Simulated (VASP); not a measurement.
Computed with RPBE GGA, VASP's PBE PAW potentials (set 64) (plane waves; VASP). For the first row: Numerical set-up: 520 eV cut-off, 16×16×16 Γ-centred mesh, first-order Methfessel-Paxton smearing of 0.10 eV, potentials Pd.

```tsv
system	energy (eV/atom)
Pd (fcc)	-4.6272
Pd atom	-1.5041
```

Atoms are spin-polarised in a large box without symmetry, with the spin fixed by Hund's rule, and may not be in the lowest state of each functional; no zero-point energy is added.

The cohesive energy of Pd is the energy of the free atom less that of the crystal per atom: -1.5041 − (-4.6272) = 3.123 eV/atom. Measured: 3.930 eV/atom at 0 K (as given by Daniel Mejia-Rodriguez et al., Physical Review B (2018), arXiv:1807.09216; static lattice: zero-point vibration energy added).

The compound is Pd in the fcc structure.
